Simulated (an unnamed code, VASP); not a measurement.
# ZnWO4: VASP beside the unnamed code

One calculation is typed for both programs; each brings its own data sets. How far apart do they land? The cell is taken from a series of runs on this material, whose earlier steps may have relaxed, scaled, displaced or heated it; both programs get it as it stands.

Program: the unnamed code. Level of theory: plane waves, with VASP 6.6.1 beside it; PBE with D3(BJ). Results are calculated unless marked as measured.

## Step 1: The starting structure

The structure is monoclinic, space group P2/c (No. 13). Conventional cell: a = 4.699 Å, b = 5.729 Å, c = 4.937 Å, α = 90.00°, β = 90.61°, γ = 90.00°. Nearest to Zn lie 6 O at 2.03 to 2.23 Å. Nearest to W lie 6 O at 1.80 to 2.14 Å. Nearest to O lie 2 W at 1.92 to 2.14 Å and 1 Zn at 2.03 Å. Nearest to O lie 1 W at 1.80 Å and 2 Zn at 2.09 to 2.23 Å. Farther neighbours and most contacts between anions are not listed.

## Step 2: unnamed code: relaxation of cell and atoms, PBE with D3(BJ)

The unnamed code runs on its default PAW (the set named soft_2) files.

The relaxed volume is the usual yardstick between codes: in a stiff, nearly cubic crystal its relative difference is about their pressure difference at one cell divided by the bulk modulus.

File input.yaml:

```yaml
crystal:
  lattice:
    - [4.6986, 0.0, 0.0]
    - [0.0, 5.7293, 0.0]
    - [-0.052988409, 0.0, 4.9364156144]
  atoms:
    - { symbol: Zn, position: [0.5, 0.684, 0.25] }
    - { symbol: Zn, position: [0.5, 0.316, 0.75] }
    - { symbol: W, position: [0.0, 0.18258, 0.25] }
    - { symbol: W, position: [0.0, 0.81742, 0.75] }
    - { symbol: O, position: [0.2169, 0.1051, 0.9363] }
    - { symbol: O, position: [0.7831, 0.1051, 0.5637] }
    - { symbol: O, position: [0.7831, 0.8949, 0.0637] }
    - { symbol: O, position: [0.2169, 0.8949, 0.4363] }
    - { symbol: O, position: [0.2565, 0.3777, 0.3996] }
    - { symbol: O, position: [0.7435, 0.3777, 0.1004] }
    - { symbol: O, position: [0.7435, 0.6223, 0.6004] }
    - { symbol: O, position: [0.2565, 0.6223, 0.8996] }
kpoints:
  mp_grid: { grid: [4, 4, 4] }
hamiltonian:
  xc: pbe
  dispersion: d3bj
scf:
  occupations: { method: gaussian, width: 0.02 }
output:
  forces: true
  stress: true
  eigenvalues: true
relax:
  adjacent_minimum: "off"
  f_tol: 0.005
  max_steps: 60
  cell: { stress_tol: 0.03 }
```

Started as:

```console
$ dft run input.yaml --threads 8 --pin off --max-ram 16384MiB --backend cpu --events-out ev --progress --plain --runs-dir out
```

Numbers of over 12 decimals in the logs are rounded to 6 here.

The program printed:

```text
Engine: dft, aarch64-unknown-linux-gnu
Pseudopotentials: kind: paw
Pseudopotential: Zn, paw, valence charge 12, recommended cutoff 420 eV (normal), Zn.paw
Pseudopotential: W, paw, valence charge 14, recommended cutoff 420 eV (normal), W.paw
Pseudopotential: O, paw, valence charge 6, recommended cutoff 420 eV (normal), O.paw
Functional definition: PBE
  parameter kappa = 0.804
  parameter beta = 0.066725
  exchange = pbe_x(kappa = kappa, mu = beta*pi^2/3)
  correlation = pbe_c(beta = beta)
Crystal: 12 atoms, lattice volume = 132.887 Å³
Basis set: ecut = 420 eV, 2605 PW (Γ), exchange–correlation on 64×80×72 points (8 copies of the dense FFT grid, shifted against one another)
Bands: 62, of which v1, the nominal top of the filled ones, is band 50 counted from 1 (49 counted from 0)
Symmetry: 4 space group operations
Space group: P2/c (ITA 13), of the structure as read, at distance tolerance 5.1e-5 Å
k-points: 30 of 64
Non-local potential: Zn, projectors of the file, l = 0: 2, l = 1: 2, l = 2: 3, l = 3: 1
Non-local potential: W, projectors of the file, l = 0: 3, l = 1: 2, l = 2: 2, l = 3: 1
Non-local potential: O, projectors of the file, l = 0: 2, l = 1: 2, l = 2: 1
PAW form: soft (Blöchl's): semilocal exchange-correlation on the pseudo side does not see the compensation charge
PAW one-centre angular grid: Zn, 590 points (default); XC on 64 Gauss nodes
PAW one-centre angular grid: W, 590 points (default); XC on 64 Gauss nodes
PAW one-centre angular grid: O, 110 points (default); XC on 64 Gauss nodes
Initial density: superposition of atomic densities (neutral atoms: chi_scale 0, normalization atom), corrected by the library's trained network
Initial wavefunctions: pseudopotential atomic-orbital guess
Functional: x = pbe(κ = 0.804, μ = 0.219515), c = pbe(β = 0.066725)
SCF iter   1: F=—  HF=-31953.006045 eV  |F-HF|=—  |Δ(HF+E_count)|=         —  Δρ=2.02e-3  dr2=1.61e-3  ethr=1.77e-3  ⟨swp⟩=6.2  Hψ=7436  notcnv=0  defer=4
preconditioner: auto → Resta (q_TF=auto, 2.602 Å⁻¹)  ε∞=7.3  [insulator: Δε(μ)=2.940 eV  Ē_g=11.758 eV  σ=0.020 eV  W_gap=1.00  n_scr=38 (ndim 8)  ℏωp=29.5 eV  f_vac=0.028  D(μ)=0.00/eV (n_scr^D=0)  ε∞_Penn≈7.3]
SCF iter   2: F=—  HF=-31953.008516 eV  |F-HF|=—  |Δ(HF+E_count)|=   2.47e-3  Δρ=1.15e-3  dr2=4.99e-4  ethr=1.61e-6  ⟨swp⟩=2.1  Hψ=3658  notcnv=0  defer=135
SCF iter   3: F=—  HF=-31953.009667 eV  |F-HF|=—  |Δ(HF+E_count)|=   1.15e-3  Δρ=5.10e-4  dr2=3.29e-4  ethr=4.99e-7  ⟨swp⟩=2.0  Hψ=2941  notcnv=0  defer=135
SCF iter   4: F=—  HF=-31953.009650 eV  |F-HF|=—  |Δ(HF+E_count)|=   1.66e-5  Δρ=9.56e-5  dr2=1.19e-5  ethr=3.29e-7  ⟨swp⟩=2.0  Hψ=2751  notcnv=0  defer=135
SCF iter   5: F=—  HF=-31953.009473 eV  |F-HF|=—  |Δ(HF+E_count)|=   1.77e-4  Δρ=4.45e-5  dr2=3.33e-6  ethr=1.19e-8  ⟨swp⟩=2.4  Hψ=2869  notcnv=0  defer=135
SCF iter   6: F=—  HF=-31953.009476 eV  |F-HF|=—  |Δ(HF+E_count)|=   2.64e-6  Δρ=3.57e-5  dr2=1.51e-6  ethr=3.33e-9  ⟨swp⟩=2.0  Hψ=2919  notcnv=0  defer=135
SCF iter   7: F=-31953.009476 eV  HF=-31953.009476 eV  |F-HF|=8.87e-8  |Δ(HF+E_count)|=   1.56e-7  Δρ=1.14e-5  dr2=9.59e-8  ethr=1.00e-10  ⟨swp⟩=9.4  Hψ=9348  notcnv=0
SCF 1 converged in 7 iterations: F = -31953.009476 eV  dr2 = 9.59e-8
  greatest PAW one-centre occupation: 1.000 electrons in one spin orbital (limit 2), on the W atom at site 3 (counted from 0), in its partial waves of l = 0
relax step   1: F+E_penalty+E_count = -31953.00947564 eV  Δ(F+E_penalty+E_count) = +0.000e0 eV  max|allowed force component| = 1.292e-1 eV/Å  Δτ_max = 0.0000 Å  P = +1.151 GPa  Ω = 132.887 Å³  (7 SCF iters, dr2 threshold 1.00e-7 eV, accepted)
[...]
relax step  10: F+E_penalty+E_count = -31953.01884720 eV  Δ(F+E_penalty+E_count) = +1.734e-4 eV  max|allowed force component| = 2.478e-3 eV/Å  Δτ_max = 0.0006 Å  P = +0.016 GPa  Ω = 133.703 Å³  energy of the carried Pulay correction = -1.900e-4 eV  (5 SCF iters, dr2 threshold 2.05e-8 eV, accepted)
[...]
relax step  11: F+E_penalty+E_count = -31953.01878604 eV  Δ(F+E_penalty+E_count) = +6.117e-5 eV  max|allowed force component| = 1.806e-3 eV/Å  Δτ_max = 0.0003 Å  P = -0.010 GPa  Ω = 133.716 Å³  energy of the carried Pulay correction = -2.526e-4 eV  (6 SCF iters, dr2 threshold 2.48e-9 eV, accepted)
[...]
relax step  12: F+E_penalty+E_count = -31953.01898085 eV  Δ(F+E_penalty+E_count) = -1.948e-4 eV  max|allowed force component| = 1.797e-3 eV/Å  Δτ_max = 0.0000 Å  P = -0.009 GPa  Ω = 133.716 Å³  stress off target by 1.29e-2 GPa  SCF on the basis re-selected at this cell (its energy is not comparable with the rows above)  (5 SCF iters)
basis re-selected at this cell: Δ(F+E_penalty+E_count) = -1.948e-4 eV, ΔP = +0.001 GPa vs the last step (what re-selecting the basis moved, of the pressure what is left beyond the Pulay correction that the steps carried, after the strain that the cell walked since its last selection, with what the two solves' SCF thresholds leave and, on support functions, any second-order correction that the steps lacked; it is no m [...]
SCF converged after 5 iterations
Free energy (F): -31953.018981 eV
Harris-Foulkes:  -31953.018981 eV  (|F-HF|=3.64e-11)
Internal energy: -31953.018981 eV  (E = F + TS)
E sigma→0 (E₀):  -31953.018981 eV
Fermi energy:    9.982745 eV
--- Per-component energies (eV) ---
  E_band       = -388.861829
  E_kinetic    = 2554.616869
  E_local      = -7904.728779  (includes V_loc(G=0)·N_el)
  E_nonlocal   = 1623.431659
  E_hartree    = 3005.951987
  E_xc         = -1390.840377
  E_vxc        = -1324.597107  (∫ρ·V_xc dr)
  E_paw        = -22056.900634  (= ΣΔE_a)
  E_vpaw       = -1349.507291  (= ΣTr[D̂ρ^β])
  E_aug_tail   = 0.018699  (compensation charges beyond the density's cutoff)
  E_ewald      = -7782.101350
  E_disp       = -2.467055  (pairwise vdW)
  E_smearing   = -0.000000  (= −TS)
  E_closure    = 0.000000  (closes the sum)
  Σ components = -31953.018981   (vs F -31953.018981, Δ=0.00e0)
--- Forces (eV/Å), atoms counted from 1 ---
  atom   1  Zn     0.00000000     0.00045150    -0.00000000
  atom   2  Zn    -0.00000000    -0.00045150     0.00000000
  atom   3  W      0.00000000     0.00160213    -0.00000000
  atom   4  W     -0.00000000    -0.00160213     0.00000000
  atom   5  O     -0.00097225    -0.00085184     0.00008718
  atom   6  O      0.00097225    -0.00085184    -0.00008718
  atom   7  O      0.00097225     0.00085184    -0.00008718
  atom   8  O     -0.00097225     0.00085184     0.00008718
  atom   9  O     -0.00140255    -0.00179686    -0.00032579
  atom  10  O      0.00140255    -0.00179686     0.00032579
  atom  11  O      0.00140255     0.00179686     0.00032579
  atom  12  O     -0.00140255     0.00179686    -0.00032579
  max |Σ_I F_I| component: 4.34e-19 eV/Å
--- Stress (GPa, compression-positive) ---
       -0.012832       0.000000      -0.000861
        0.000000      -0.008357      -0.000000
       -0.000861      -0.000000      -0.005261
  P = ⅓ Tr σ = -0.0088 GPa (-0.088 kbar)
--- Band table (eV; the first three rows and the last of 30) ---
  k-point 0: bands = [... 46 lower, 7.8408, 8.1613, 8.2199, 8.2869, 11.8997, 12.3670, 12.3686, 12.3926, ... 8 higher]
  k-point 1: bands = [... 46 lower, 7.8567, 8.0633, 8.2592, 8.5109, 12.0220, 12.1043, 12.2423, 12.3345, ... 8 higher]
  k-point 2: bands = [... 46 lower, 8.0148, 8.0148, 8.4117, 8.4117, 11.9613, 11.9613, 12.3758, 12.3758, ... 8 higher]
  k-point 29: bands = [... 46 lower, 7.6801, 7.6801, 8.1920, 8.1920, 12.2338, 12.2338, 12.4498, 12.4498, ... 8 higher]
--- Relaxed structure (10 steps of the walk, 9 accepted, 2 SCFs on fresh bases) ---
  F+E_penalty+E_count = -31953.01898085 eV   max|allowed force component| = 1.797e-3 eV/Å   (the final SCF, on the basis selected at the relaxed cell)
  cell:  # Å, volume = 133.7155 Å³
    - [4.696215, 0.0, -0.000851358]
    - [0.0, 5.764962, 0.0]
    - [-0.053856, 0.0, 4.938991]
  atoms:
    - { symbol: Zn, position: [0.500000, 0.680343, 0.250000] }
    - { symbol: Zn, position: [0.5, 0.319657, 0.750000] }
    - { symbol: W, position: [4.336808689942018e-19, 0.181954, 0.250000] }
    - { symbol: W, position: [0.0, 0.818046, 0.750000] }
    - { symbol: O, position: [0.216998, 0.105369, 0.936607] }
    - { symbol: O, position: [0.783002, 0.105369, 0.563393] }
    - { symbol: O, position: [0.783002, 0.894631, 0.063393] }
    - { symbol: O, position: [0.216998, 0.894631, 0.436607] }
    - { symbol: O, position: [0.255869, 0.375707, 0.402966] }
    - { symbol: O, position: [0.744131, 0.375707, 0.097034] }
    - { symbol: O, position: [0.744131, 0.624293, 0.597034] }
    - { symbol: O, position: [0.255869, 0.624293, 0.902966] }
```

Wall time 22 s (8 threads of Arm Neoverse V2, shared host); peak memory 0.8 GiB.

(Part 1 of 2 ends here.)

[Lines on the potential files, build, host, timing and source positions are cut from VASP's logs without a mark.]

[Logs are printed without paths, hosts, clocks, repeated set-up lines and the standing remarks that a program may print on its own settings, such as how far it seeks lower states.]

[Hosts, paths, dates, database ids (printed as entryN), source tags and the programs' standing remarks are cut or masked in the printed files.]

[VASP runs that did not converge can be left out without a line of their own.]
